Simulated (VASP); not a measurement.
# SrMg (P4/mmm) in VASP: notebook, part 2 of 2

VASP 6.6.1. The steps go on from the part before.

### 3 Single point, PBEsol (strain +0.015 along x and y, +0.030 along z)

Input file INCAR:

```
ALGO = Fast ; EDIFF = 1E-6
ENCUT = 520 ; GGA = PS
ISIF = 2 ; ISMEAR = 0
LASPH = T ; LCHARG = F
LREAL = F ; LWAVE = F
NBANDS = 13 ; NELM = 80
PREC = Accurate ; SIGMA = 0.15
```

Input file KPOINTS:

```
k-points
0
Gamma
  12 12 12
```

Input file POSCAR:

```
SrMg
1.0
    3.9585000000      0.0000000000      0.0000000000
    0.0000000000      3.9585000000      0.0000000000
    0.0000000000      0.0000000000      4.0170000000
Sr Mg
1 1
Direct
    0.5000000000      0.5000000000      0.5000000000
    0.0000000000      0.0000000000      0.0000000000
```

Potentials or basis: VASP PAW PBE potentials, release 64 (Sr_sv, Mg).

On the command line:

```console
$ cat potpaw_PBE.64/Sr_sv/POTCAR potpaw_PBE.64/Mg/POTCAR > POTCAR
$ mpirun -np 1 vasp_std > vasp.out
```

OUTCAR:

```text
EDIFF = 1E-6
   ENCUT = 520
   GGA = PS
   ISIF = 2
   ISMEAR = 0
   LASPH = T
   LREAL = F
   NELM = 80
   PREC = Accurate

 ion  position               nearest neighbor table
   1  0.500  0.500  0.500-   2 3.45   2 3.45   2 3.45   2 3.45   2 3.45   2 3.45   2 3.45   2 3.45

   2  0.000  0.000  0.000-   1 3.45   1 3.45   1 3.45   1 3.45   1 3.45   1 3.45   1 3.45   1 3.45

  LATTYP: Found a simple tetragonal cell.
 ALAT       =     3.9585000000
 C/A-ratio  =     1.0147783251

  Lattice vectors:

 A1 = (   3.9585000000,   0.0000000000,   0.0000000000)
 A2 = (   0.0000000000,   3.9585000000,   0.0000000000)
 A3 = (   0.0000000000,   0.0000000000,   4.0170000000)

Analysis of symmetry for initial positions (statically):
=====================================================================
 Subroutine PRICEL returns:
 Original cell was already a primitive cell.

 Routine SETGRP: Setting up the symmetry group for a
 simple tetragonal supercell.

 Subroutine GETGRP returns: Found 16 space group operations
 (whereof 16 operations were pure point group operations)
 out of a pool of 16 trial point group operations.

The static configuration has the point symmetry D_4h.

Analysis of symmetry for dynamics (positions and initial velocities):
=====================================================================
 Subroutine PRICEL returns:
 Original cell was already a primitive cell.

 Routine SETGRP: Setting up the symmetry group for a
 simple tetragonal supercell.

 Subroutine GETGRP returns: Found 16 space group operations
 (whereof 16 operations were pure point group operations)
 out of a pool of 16 trial point group operations.

The dynamic configuration has the point symmetry D_4h.

 Subroutine INISYM returns: Found 16 space group operations
 (whereof 16 operations are pure point group operations),
 and found     1 'primitive' translations

----------------------------------------------------------------------------------------

                                     Primitive cell

  volume of cell :      62.9453

  direct lattice vectors                    reciprocal lattice vectors
     3.958500000  0.000000000  0.000000000     0.252620942  0.000000000  0.000000000
     0.000000000  3.958500000  0.000000000     0.000000000  0.252620942  0.000000000
     0.000000000  0.000000000  4.017000000     0.000000000  0.000000000  0.248941997

  length of vectors
     3.958500000  3.958500000  4.017000000     0.252620942  0.252620942  0.248941997

  position of ions in fractional coordinates (direct lattice)
     0.500000000  0.500000000  0.500000000
     0.000000000  0.000000000  0.000000000

  ion indices of the primitive-cell ions
   primitive index   ion index
                 1           1
                 2           2

----------------------------------------------------------------------------------------

 KPOINTS: k-points

Automatic generation of k-mesh.
 Grid dimensions read from file:
 generate k-points for:   12   12   12

 Generating k-lattice:
[... 24 lines left out ...]
  0.416667  0.000000  0.000000      4.000000
[... 16 lines left out ...]
  0.333333  0.333333  0.000000      4.000000
  0.416667  0.333333  0.000000      8.000000
 [... further k-points ...]
   k-points           NKPTS =    196   k-points in BZ     NKDIM =    196   number of bands    NBANDS=     13
   number of dos      NEDOS =    301   number of ions     NIONS =      2
   total plane-waves  NPLWV =  27000
   dimension x,y,z NGX =    30 NGY =   30 NGZ =   30
   dimension x,y,z NGXF=    60 NGYF=   60 NGZF=   60
   ions per type =               1   1
   NGX,Y,Z   is equivalent  to a cutoff of  12.60, 12.60, 12.42 a.u.
   NGXF,Y,Z  is equivalent  to a cutoff of  25.20, 25.20, 24.83 a.u.
 SYSTEM =  unknown system
   PREC   = accura    normal or accurate (medium, high low for compatibility)
   ISTART =      0    job   : 0-new  1-cont  2-samecut
   ICHARG =      2    charge: 1-file 2-atom 10-const
   ISPIN  =      1    spin polarized calculation?
   LNONCOLLINEAR =      F non collinear calculations
   LSORBIT =      F    spin-orbit coupling
   LASPH  =      T    aspherical Exc in radial PAW
   ENCUT  =  520.0 eV  38.22 Ry    6.18 a.u.   7.36  7.36  7.47*2*pi/ulx,y,z
   NELM   =     80;   NELMIN=  2; NELMDL= -5     # of ELM steps
   EDIFF  = 0.1E-05   stopping-criterion for ELM
   LREAL  =      F    real-space projection
   EDIFFG = 0.1E-04   stopping-criterion for IOM
   NSW    =      0    number of steps for IOM
   IBRION =     -1    ionic relax: 0-MD 1-quasi-New 2-CG
   NFREE  =      0    steps in history (QN), initial steepest desc. (CG)
   ISIF   =      2    stress and relaxation
   ISYM   =      2    0-nonsym 1-usesym 2-fastsym
   POTIM  = 0.5000    time-step for ionic-motion
   TEBEG  =    0.0;   TEEND  =   0.0 temperature during run
   PSTRESS=    0.0 pullay stress
   NELECT =      12.0000    total number of electrons
   NUPDOWN=      -1.0000    fix difference up-down
   EMIN   =  10.00;   EMAX   =-10.00  energy-range for DOS
   EFERMI =   0.00;   METHOD = LEGACY
   ISMEAR =     0;   SIGMA  =   0.15  broadening in eV -4-tet -1-fermi 0-gaus
   EFERMI_NEDOS =   21; number of points for ismear=-14 and -15
   IALGO  =     68    algorithm
   IMIX   =      4    mixing-type and parameters
     AMIX     =   0.40;   BMIX     =  1.00
     AMIX_MAG =   1.60;   BMIX_MAG =  1.00
  volume/ion in A,a.u.               =      31.47       212.39
  Fermi-wavevector in a.u.,A,eV,Ry     =   0.942210  1.780518 12.078694  0.887759
  Thomas-Fermi vector in A             =   2.069797
   LORBIT       =      0    0 simple, 1 ext, 2 COOP (PROOUT), +10 PAW based schemes
   GGA     = PS    functional components
   LHFCALC =     F    Hartree Fock is set to
   AEXX    =    0.0000 exact exchange contribution
   IVDW    =     0    specifies the selected vdW correction
   LEPSILON=     F    determine dielectric tensor
   LRPA    =     F    only Hartree local field effects (RPA)
 non-spin polarized calculation
 RMM-DIIS sequential band-by-band and
 Gauss-broadening in eV      SIGMA  =   0.15
  energy-cutoff  :      520.00
  volume of cell :       62.95
 maximum number of plane-waves:      1743
 NGX is ok and might be reduce to    30
   NGX = 15   NGY = 15   NGZ = 15

 number of electron      12.0000000 magnetization

 Free energy of the ion-electron system (eV)
  ---------------------------------------------------
  ext. energy  EPLUGINS =         0.00000000
  ---------------------------------------------------
  free energy    TOTEN  =        -3.62977002 eV

  energy without entropy =       -3.61077650  energy(sigma->0) =       -3.62027326

 E-fermi :   2.4132     XC(G=0):  -8.5141

 val. band max:        2.4093005864   @ k =   0.3333   0.2500   0.5000
 cond. band min:       2.4139455173   @ k =   0.3333   0.2500   0.4167
 fundamental gap:      0.0046449309
 Fermi energy:         2.4131769294

 k-point     1 :       0.0000    0.0000    0.0000
  band No.  band energies     occupation
      1     -33.1468      2.00000
      2     -15.1285      2.00000
      3     -15.1182      2.00000
      4     -15.1182      2.00000
      5      -2.7038      2.00000
      6       3.1043      0.00000
      7       3.1446      0.00000
      8       6.4875      0.00000
      9       6.7364      0.00000
     10       6.7364      0.00000
     11       7.3620      0.00000
     12       7.3620      0.00000
     13       7.4637      0.00000
[... 354 lines left out ...]
  band No.  band energies     occupation
      1     -33.1230      2.00000
      2     -15.3312      2.00000
      3     -15.2801      2.00000
      4     -15.0882      2.00000
      5      -0.1392      2.00000
      6       1.5736      2.00000
      7       2.8187      0.00013
      8       4.1118      0.00000
      9       5.3025      0.00000
     10       5.8780      0.00000
     11       8.1717      0.00000
     12       8.5191      0.00000
     13       9.6594      0.00000

 [... further k-points ...]

------------------------ aborting loop because EDIFF is reached ----------------------------------------

  FORCE on cell =-STRESS in cart. coord.  units (eV):
  Direction    XX          YY          ZZ          XY          YZ          ZX
  --------------------------------------------------------------------------------------
  -------------------------------------------------------------------------------------
  Total        1.1620267      1.1620267      1.1140865      0.0000000      0.0000000      0.0000000
  in kB       29.5776423     29.5776423     28.3573975      0.0000000      0.0000000      0.0000000
  external PRESSURE =      29.1708940 kB  Pullay stress =       0.0000000 kB

 VOLUME and BASIS-vectors are now :
 -----------------------------------------------------------------------------
  energy-cutoff  :      520.00
  volume of cell :       62.95
      direct lattice vectors                 reciprocal lattice vectors
     3.958500000  0.000000000  0.000000000     0.252620942  0.000000000  0.000000000
     0.000000000  3.958500000  0.000000000     0.000000000  0.252620942  0.000000000
     0.000000000  0.000000000  4.017000000     0.000000000  0.000000000  0.248941997

 POSITION                                       TOTAL-FORCE (eV/Angst)
 -----------------------------------------------------------------------------------
      1.97925      1.97925      2.00850         0.000000      0.000000      0.000000
      0.00000      0.00000      0.00000         0.000000      0.000000      0.000000
 -----------------------------------------------------------------------------------
    total drift:                                0.000000      0.000000      0.000000

  FREE ENERGIE OF THE ION-ELECTRON SYSTEM (eV)
  ---------------------------------------------------
  free  energy   TOTEN  =        -3.6297700235 eV

  energy  without entropy=       -3.6107765037  energy(sigma->0) =       -3.62027326
```

OSZICAR:

```text
N       E                     dE             d eps       ncg     rms          rms(c)
DAV:   1     0.450732183888E+02    0.45073E+02   -0.55700E+03  5168   0.764E+02
DAV:   2    -0.637821290146E+00   -0.45711E+02   -0.44374E+02  6448   0.161E+02
DAV:   3    -0.355693346223E+01   -0.29191E+01   -0.28976E+01  8697   0.311E+01
DAV:   4    -0.365953564820E+01   -0.10260E+00   -0.10255E+00  6353   0.431E+00
DAV:   5    -0.366195331702E+01   -0.24177E-02   -0.24176E-02  7538   0.548E-01    0.176E+01
RMM:   6    -0.364055665694E+01    0.21397E-01   -0.14764E-02  5164   0.101E+00    0.100E+01
RMM:   7    -0.362973710404E+01    0.10820E-01   -0.29135E-02  6152   0.146E+00    0.339E-01
RMM:   8    -0.362962456232E+01    0.11254E-03   -0.46081E-03  6922   0.408E-01    0.100E-01
RMM:   9    -0.362973954210E+01   -0.11498E-03   -0.96354E-04  7665   0.137E-01    0.591E-02
RMM:  10    -0.362976523808E+01   -0.25696E-04   -0.16722E-04  7724   0.578E-02    0.323E-02
RMM:  11    -0.362976873264E+01   -0.34946E-05   -0.49502E-05  7503   0.286E-02    0.174E-02
RMM:  12    -0.362976973781E+01   -0.10052E-05   -0.13425E-05  6752   0.139E-02    0.827E-03
RMM:  13    -0.362977002348E+01   -0.28567E-06   -0.35578E-06  5325   0.739E-03
   1 F= -.36297700E+01 E0= -.36202733E+01  d E =-.189935E-01
```

stdout:

```text
POSCAR found type information on POSCAR SrMg
 POSCAR found :  2 types and       2 ions
 scaLAPACK will be used
 -----------------------------------------------------------------------------
|                                                                             |
|                                                                             |
|     You enforced a specific xc type in the INCAR file but a different       |
|     I HOPE YOU KNOW WHAT YOU ARE DOING!                                     |
|                                                                             |
 -----------------------------------------------------------------------------

 LDA part: xc-table for (Slater+PW92), standard interpolation
 POSCAR, INCAR and KPOINTS ok, starting setup
 FFT: planning ... GRIDC
 FFT: planning ... GRID_SOFT
 FFT: planning ... GRID
 WAVECAR not read
 entering main loop
WARNING in EDDRMM: call to ZHEGV failed, returncode =   8  4     10
WARNING in EDDRMM: call to ZHEGV failed, returncode =   6  3      6
WARNING in EDDRMM: call to ZHEGV failed, returncode =   6  3      6
WARNING in EDDRMM: call to ZHEGV failed, returncode =   6  3      5
```

Run time: 5.5 min. Hardware: 1 thread of Intel Xeon 8259CL, shared host; peak memory 0.31 GiB.

Results:

```yaml
Free_energy: -3.6298 eV
Pressure: 2.9 GPa
Band_gap_on_the_k_mesh: zero (bands 6 and 7 overlap by 1.41 eV)
```

Levels at points of the mesh, in eV from the Fermi level:
```tsv
k point	band 4	band 5	band 6	band 7	band 8	band 9
(0.00, 0.00, 0.00)	-17.53	-5.12	0.69	0.73	4.07	4.32
(0.50, 0.00, 0.00)	-17.51	-2.61	-2.39	1.71	2.23	2.42
(0.50, 0.50, 0.00)	-17.49	-2.26	0.15	0.15	0.41	3.15
(0.00, 0.00, 0.50)	-17.51	-2.69	-2.43	1.67	2.41	2.41
(0.50, 0.00, 0.50)	-17.49	-2.32	0.08	0.13	0.36	3.26
(0.50, 0.50, 0.50)	-17.70	-0.74	-0.72	-0.72	1.05	3.59
```

Caveat: the cell differs from its parent crystal (strain +0.015 along x and y, +0.030 along z); the PAW data sets were made with another functional, which shifts forces and pressure a little.
